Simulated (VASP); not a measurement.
# K3Na (Fm-3m) in VASP: notebook

Runs on K3Na. Level: r2SCAN. Tasks: single point.

Everything below comes from runs of VASP 6.6.1. Logs are shortened: lines on timing, memory, paths and dates and some standing lists are left out, and cuts for length are marked.

## Step 1: The cell of the first run

It takes space group Fm-3m (No. 225, cubic). Conventional cell: a = 10.279 Å, b = 10.279 Å, c = 10.279 Å, α = 90.00°, β = 90.00°, γ = 90.00°. K (site symmetry -43m) has 10 K at 4.45 to 5.14 Å and 4 Na at 4.45 Å within 5.8 Å. K (site symmetry m-3m) has 8 K at 4.45 Å and 6 Na at 5.14 Å within 5.8 Å. Within 5.8 Å of Na (site symmetry m-3m) lie 14 K at 4.45 to 5.14 Å.

## Step 2: Single point, r2SCAN

POSCAR reads:

```
K3Na
1.0
    0.0000000000      5.1394435762      5.1394435762
    5.1394435762      0.0000000000      5.1394435762
    5.1394435762      5.1394435762      0.0000000000
K Na
3 1
Direct
    0.2500000000      0.2500000000      0.2500000000
    0.7500000000      0.7500000000      0.7500000000
    0.5000000000      0.5000000000      0.5000000000
    0.0000000000      0.0000000000      0.0000000000
```

INCAR.step1 reads:

```
SYSTEM = K3Na
ALGO = Normal ; EDIFF = 1E-4
ENCUT = 520 ; GGA = PE
ISMEAR = 1 ; LASPH = .True.
LCHARG = .False. ; LREAL = .False.
LWAVE = .True. ; NBANDS = 25
NELM = 60 ; PREC = Accurate
SIGMA = 0.1
```

INCAR.step2 reads:

```
SYSTEM = K3Na
ALGO = Normal ; EDIFF = 1E-6
ENCUT = 520 ; ISIF = 2
ISMEAR = 1 ; ISTART = 1
LASPH = .True. ; LCHARG = .False.
LMIXTAU = .True. ; LREAL = .False.
LWAVE = .False. ; METAGGA = R2SCAN
NBANDS = 25 ; NELM = 60
PREC = Accurate ; SIGMA = 0.1
```

KPOINTS reads:

```
k-points
0
Gamma
  4 4 4
  0 0 0
```

Potentials or basis: VASP PAW PBE potentials, release 64 (K_sv, Na_pv).

Run with:

```sh
$ cat potpaw_PBE.64/K_sv/POTCAR potpaw_PBE.64/Na_pv/POTCAR > POTCAR
$ cp INCAR.step1 INCAR
$ mpirun -np 1 vasp_std > vasp.out
$ cp INCAR.step2 INCAR
$ mpirun -np 1 vasp_std > vasp.out
```

OUTCAR:

```text
SYSTEM = K3Na
   EDIFF = 1E-6
   ENCUT = 520
   ISIF = 2
   ISMEAR = 1
   ISTART = 1
   LASPH = .True.
   LREAL = .False.
   METAGGA = R2SCAN
   NELM = 60
   PREC = Accurate

 ion  position               nearest neighbor table
   1  0.250  0.250  0.250-
   2  0.750  0.750  0.750-
   3  0.500  0.500  0.500-
   4  0.000  0.000  0.000-

  LATTYP: Found a face centered cubic cell.
 ALAT       =    10.2788871524

  Lattice vectors:

 A1 = (   0.0000000000,   5.1394435762,   5.1394435762)
 A2 = (   5.1394435762,   0.0000000000,   5.1394435762)
 A3 = (   5.1394435762,   5.1394435762,   0.0000000000)

Analysis of symmetry for initial positions (statically):
=====================================================================
 Subroutine PRICEL returns:
 Original cell was already a primitive cell.

 Routine SETGRP: Setting up the symmetry group for a
 face centered cubic supercell.

 Subroutine GETGRP returns: Found 48 space group operations
 (whereof 48 operations were pure point group operations)
 out of a pool of 48 trial point group operations.

The static configuration has the point symmetry O_h .

Analysis of symmetry for dynamics (positions and initial velocities):
=====================================================================
 Subroutine PRICEL returns:
 Original cell was already a primitive cell.

 Routine SETGRP: Setting up the symmetry group for a
 face centered cubic supercell.

 Subroutine GETGRP returns: Found 48 space group operations
 (whereof 48 operations were pure point group operations)
 out of a pool of 48 trial point group operations.

The dynamic configuration has the point symmetry O_h .

 Subroutine INISYM returns: Found 48 space group operations
 (whereof 48 operations are pure point group operations),
 and found     1 'primitive' translations

----------------------------------------------------------------------------------------

                                     Primitive cell

  volume of cell :     271.5053

  direct lattice vectors                    reciprocal lattice vectors
     0.000000000  5.139443576  5.139443576    -0.097286796  0.097286796  0.097286796
     5.139443576  0.000000000  5.139443576     0.097286796 -0.097286796  0.097286796
     5.139443576  5.139443576  0.000000000     0.097286796  0.097286796 -0.097286796

  length of vectors
     7.268270809  7.268270809  7.268270809     0.168505674  0.168505674  0.168505674

  position of ions in fractional coordinates (direct lattice)
     0.250000000  0.250000000  0.250000000
     0.750000000  0.750000000  0.750000000
     0.500000000  0.500000000  0.500000000
     0.000000000  0.000000000  0.000000000

  ion indices of the primitive-cell ions
   primitive index   ion index
                 1           1
                 2           2
                 3           3
                 4           4

----------------------------------------------------------------------------------------

 KPOINTS: k-points

Automatic generation of k-mesh.
 Grid dimensions read from file:
 generate k-points for:    4    4    4

 Generating k-lattice:

  Cartesian coordinates                     Fractional coordinates (reciprocal lattice)
    -0.024321699  0.024321699  0.024321699     0.250000000  0.000000000  0.000000000
     0.024321699 -0.024321699  0.024321699     0.000000000  0.250000000  0.000000000
     0.024321699  0.024321699 -0.024321699     0.000000000  0.000000000  0.250000000

  Length of vectors
     0.042126418  0.042126418  0.042126418

  Shift w.r.t. Gamma in fractional coordinates (k-lattice)
     0.000000000  0.000000000  0.000000000

 Subroutine IBZKPT returns following result:
 ===========================================

 Found      8 irreducible k-points:

 Following reciprocal coordinates:
            Coordinates               Weight
  0.000000  0.000000  0.000000      1.000000
  0.250000  0.000000  0.000000      8.000000
  0.500000  0.000000  0.000000      4.000000
  0.250000  0.250000  0.000000      6.000000
  0.500000  0.250000  0.000000     24.000000
 -0.250000  0.250000  0.000000     12.000000
  0.500000  0.500000  0.000000      3.000000
 -0.250000  0.500000  0.250000      6.000000
   k-points           NKPTS =      8   k-points in BZ     NKDIM =      8   number of bands    NBANDS=     25
   number of dos      NEDOS =    301   number of ions     NIONS =      4
   total plane-waves  NPLWV = 157464
   dimension x,y,z NGX =    54 NGY =   54 NGZ =   54
   dimension x,y,z NGXF=   108 NGYF=  108 NGZF=  108
   ions per type =               3   1
   NGX,Y,Z   is equivalent  to a cutoff of  12.35, 12.35, 12.35 a.u.
   NGXF,Y,Z  is equivalent  to a cutoff of  24.70, 24.70, 24.70 a.u.
 SYSTEM =  K3Na
   PREC   = accura    normal or accurate (medium, high low for compatibility)
   ISTART =      1    job   : 0-new  1-cont  2-samecut
   ICHARG =      0    charge: 1-file 2-atom 10-const
   ISPIN  =      1    spin polarized calculation?
   LNONCOLLINEAR =      F non collinear calculations
   LSORBIT =      F    spin-orbit coupling
   LASPH  =      T    aspherical Exc in radial PAW
   ENCUT  =  520.0 eV  38.22 Ry    6.18 a.u.  13.51 13.51 13.51*2*pi/ulx,y,z
   NELM   =     60;   NELMIN=  2; NELMDL=  0     # of ELM steps
   EDIFF  = 0.1E-05   stopping-criterion for ELM
   LREAL  =      F    real-space projection
   EDIFFG = 0.1E-04   stopping-criterion for IOM
   NSW    =      0    number of steps for IOM
   IBRION =     -1    ionic relax: 0-MD 1-quasi-New 2-CG
   NFREE  =      0    steps in history (QN), initial steepest desc. (CG)
   ISIF   =      2    stress and relaxation
   ISYM   =      2    0-nonsym 1-usesym 2-fastsym
   POTIM  = 0.5000    time-step for ionic-motion
   TEBEG  =    0.0;   TEEND  =   0.0 temperature during run
   PSTRESS=    0.0 pullay stress
   NELECT =      34.0000    total number of electrons
   NUPDOWN=      -1.0000    fix difference up-down
   EMIN   =  10.00;   EMAX   =-10.00  energy-range for DOS
   EFERMI =   0.00;   METHOD = LEGACY
   ISMEAR =     1;   SIGMA  =   0.10  broadening in eV -4-tet -1-fermi 0-gaus
   EFERMI_NEDOS =   21; number of points for ismear=-14 and -15
   IALGO  =     38    algorithm
   IMIX   =      4    mixing-type and parameters
     AMIX     =   0.40;   BMIX     =  1.00
     AMIX_MAG =   1.60;   BMIX_MAG =  1.00
  volume/ion in A,a.u.               =      67.88       458.05
  Fermi-wavevector in a.u.,A,eV,Ry     =   0.819046  1.547773  9.127286  0.670837
  Thomas-Fermi vector in A             =   1.929781
   LORBIT       =      0    0 simple, 1 ext, 2 COOP (PROOUT), +10 PAW based schemes
   METAGGA = R2SCAN    functional components
   LHFCALC =     F    Hartree Fock is set to
   AEXX    =    0.0000 exact exchange contribution
   IVDW    =     0    specifies the selected vdW correction
   LEPSILON=     F    determine dielectric tensor
   LRPA    =     F    only Hartree local field effects (RPA)
 non-spin polarized calculation
 Methfessel and Paxton  Order N= 1 SIGMA  =   0.10
  energy-cutoff  :      520.00
  volume of cell :      271.51
 maximum number of plane-waves:      7391
   NGX = 27   NGY = 27   NGZ = 27

 number of electron      33.9999997 magnetization

 Free energy of the ion-electron system (eV)
  ---------------------------------------------------
  ext. energy  EPLUGINS =         0.00000000
  ---------------------------------------------------
  free energy    TOTEN  =       -21.50971483 eV

  energy without entropy =      -21.50983776  energy(sigma->0) =      -21.50975581

 E-fermi :  -0.1199     XC(G=0):  -5.9310

 val. band max:       -0.2880330584   @ k =  -0.2500   0.2500   0.0000
 cond. band min:      -0.0906742722   @ k =  -0.2500   0.2500   0.0000
 fundamental gap:      0.1973587862
 Fermi energy:        -0.1199027973

 k-point     1 :       0.0000    0.0000    0.0000
  band No.  band energies     occupation
      1     -33.8623      2.00000
      2     -33.7621      2.00000
      3     -33.7611      2.00000
      4     -26.4739      2.00000
      5     -26.4736      2.00000
      6     -26.4736      2.00000
[... 17 lines left out ...]
     24       1.9865      0.00000
     25       2.8276      0.00000

 k-point     2 :       0.2500    0.0000    0.0000
  band No.  band energies     occupation
      1     -33.8622      2.00000
      2     -33.7620      2.00000
      3     -33.7613      2.00000
      4     -26.4739      2.00000
      5     -26.4736      2.00000
      6     -26.4736      2.00000
[... 17 lines left out ...]
     24       2.3261      0.00000
     25       2.9525      0.00000

 k-point     3 :       0.5000    0.0000    0.0000
  band No.  band energies     occupation
      1     -33.8622      2.00000
      2     -33.7617      2.00000
      3     -33.7616      2.00000
      4     -26.4739      2.00000
      5     -26.4736      2.00000
      6     -26.4736      2.00000
[... 17 lines left out ...]
     24       3.0629      0.00000
     25       3.0629      0.00000

 k-point     4 :       0.2500    0.2500    0.0000
  band No.  band energies     occupation
      1     -33.8622      2.00000
      2     -33.7620      2.00000
      3     -33.7613      2.00000
      4     -26.4739      2.00000
      5     -26.4736      2.00000
      6     -26.4736      2.00000
[... 17 lines left out ...]
     24       2.8191      0.00000
     25       3.7525      0.00000

 k-point     5 :       0.5000    0.2500    0.0000
  band No.  band energies     occupation
      1     -33.8621      2.00000
      2     -33.7618      2.00000
      3     -33.7615      2.00000
      4     -26.4739      2.00000
      5     -26.4736      2.00000
      6     -26.4736      2.00000
[... 17 lines left out ...]
     24       3.1766      0.00000
     25       3.1786      0.00000

 k-point     6 :      -0.2500    0.2500    0.0000
  band No.  band energies     occupation
      1     -33.8622      2.00000
      2     -33.7618      2.00000
      3     -33.7615      2.00000
      4     -26.4739      2.00000
      5     -26.4736      2.00000
      6     -26.4736      2.00000
[... 17 lines left out ...]
     24       2.7835      0.00000
     25       3.3735      0.00000

 k-point     7 :       0.5000    0.5000    0.0000
  band No.  band energies     occupation
      1     -33.8621      2.00000
      2     -33.7618      2.00000
      3     -33.7615      2.00000
      4     -26.4739      2.00000
      5     -26.4736      2.00000
      6     -26.4736      2.00000
[... 17 lines left out ...]
     24       3.6009      0.00000
     25       3.6009      0.00000

 k-point     8 :      -0.2500    0.5000    0.2500
  band No.  band energies     occupation
      1     -33.8621      2.00000
      2     -33.7617      2.00000
      3     -33.7617      2.00000
      4     -26.4739      2.00000
      5     -26.4736      2.00000
      6     -26.4736      2.00000
[... 17 lines left out ...]
     24       3.6457      0.00000
     25       3.8034      0.00000

------------------------ aborting loop because EDIFF is reached ----------------------------------------

  FORCE on cell =-STRESS in cart. coord.  units (eV):
  Direction    XX          YY          ZZ          XY          YZ          ZX
  --------------------------------------------------------------------------------------
  -------------------------------------------------------------------------------------
  Total       -0.3030696     -0.3030696     -0.3030696     -0.0000000     -0.0000000      0.0000000
  in kB       -1.7884411     -1.7884411     -1.7884411     -0.0000000     -0.0000000      0.0000000
  external PRESSURE =      -1.7884411 kB  Pullay stress =       0.0000000 kB

 VOLUME and BASIS-vectors are now :
 -----------------------------------------------------------------------------
  energy-cutoff  :      520.00
  volume of cell :      271.51
      direct lattice vectors                 reciprocal lattice vectors
     0.000000000  5.139443576  5.139443576    -0.097286796  0.097286796  0.097286796
     5.139443576  0.000000000  5.139443576     0.097286796 -0.097286796  0.097286796
     5.139443576  5.139443576  0.000000000     0.097286796  0.097286796 -0.097286796

 POSITION                                       TOTAL-FORCE (eV/Angst)
 -----------------------------------------------------------------------------------
      2.56972      2.56972      2.56972        -0.000000      0.000000     -0.000000
      7.70917      7.70917      7.70917         0.000000      0.000000      0.000000
      5.13944      5.13944      5.13944        -0.000000     -0.000000     -0.000000
      0.00000      0.00000      0.00000        -0.000000     -0.000000     -0.000000
 -----------------------------------------------------------------------------------
    total drift:                                0.000000      0.000000      0.000000

  FREE ENERGIE OF THE ION-ELECTRON SYSTEM (eV)
  ---------------------------------------------------
  free  energy   TOTEN  =       -21.5097148315 eV

  energy  without entropy=      -21.5098377642  energy(sigma->0) =      -21.50975581
```

Run time: 2.4 min. Hardware: 1 thread of Intel Xeon 6975P-C (Granite Rapids), shared host; peak memory 0.43 GiB.

What came out:

```
Free energy            : -21.5097 eV
Pressure               : -0.2 GPa
Band gap on the k mesh : zero (band 17 reaches 1.32 eV, above the bottom of band 18 at -0.47 eV)
```

Levels at points of the mesh, in eV from the Fermi level:
```csv
k point,band 13,band 14,band 15,band 16,band 17,band 18,band 19,band 20,band 21,band 22
"(0.00, 0.00, 0.00)",-16.34,-16.34,-16.34,-2.43,1.44,1.44,1.44,1.95,1.95,1.95
"(0.50, 0.00, 0.00)",-16.34,-16.34,-16.34,-1.29,-1.11,1.19,1.19,1.66,1.66,2.15
"(0.50, 0.50, 0.00)",-16.34,-16.34,-16.34,-0.92,-0.74,0.50,0.65,0.65,0.88,3.28
```

Caveat: the PAW data sets were made with another functional, which shifts forces and pressure a little.

(Continued in part 2 of 2.)
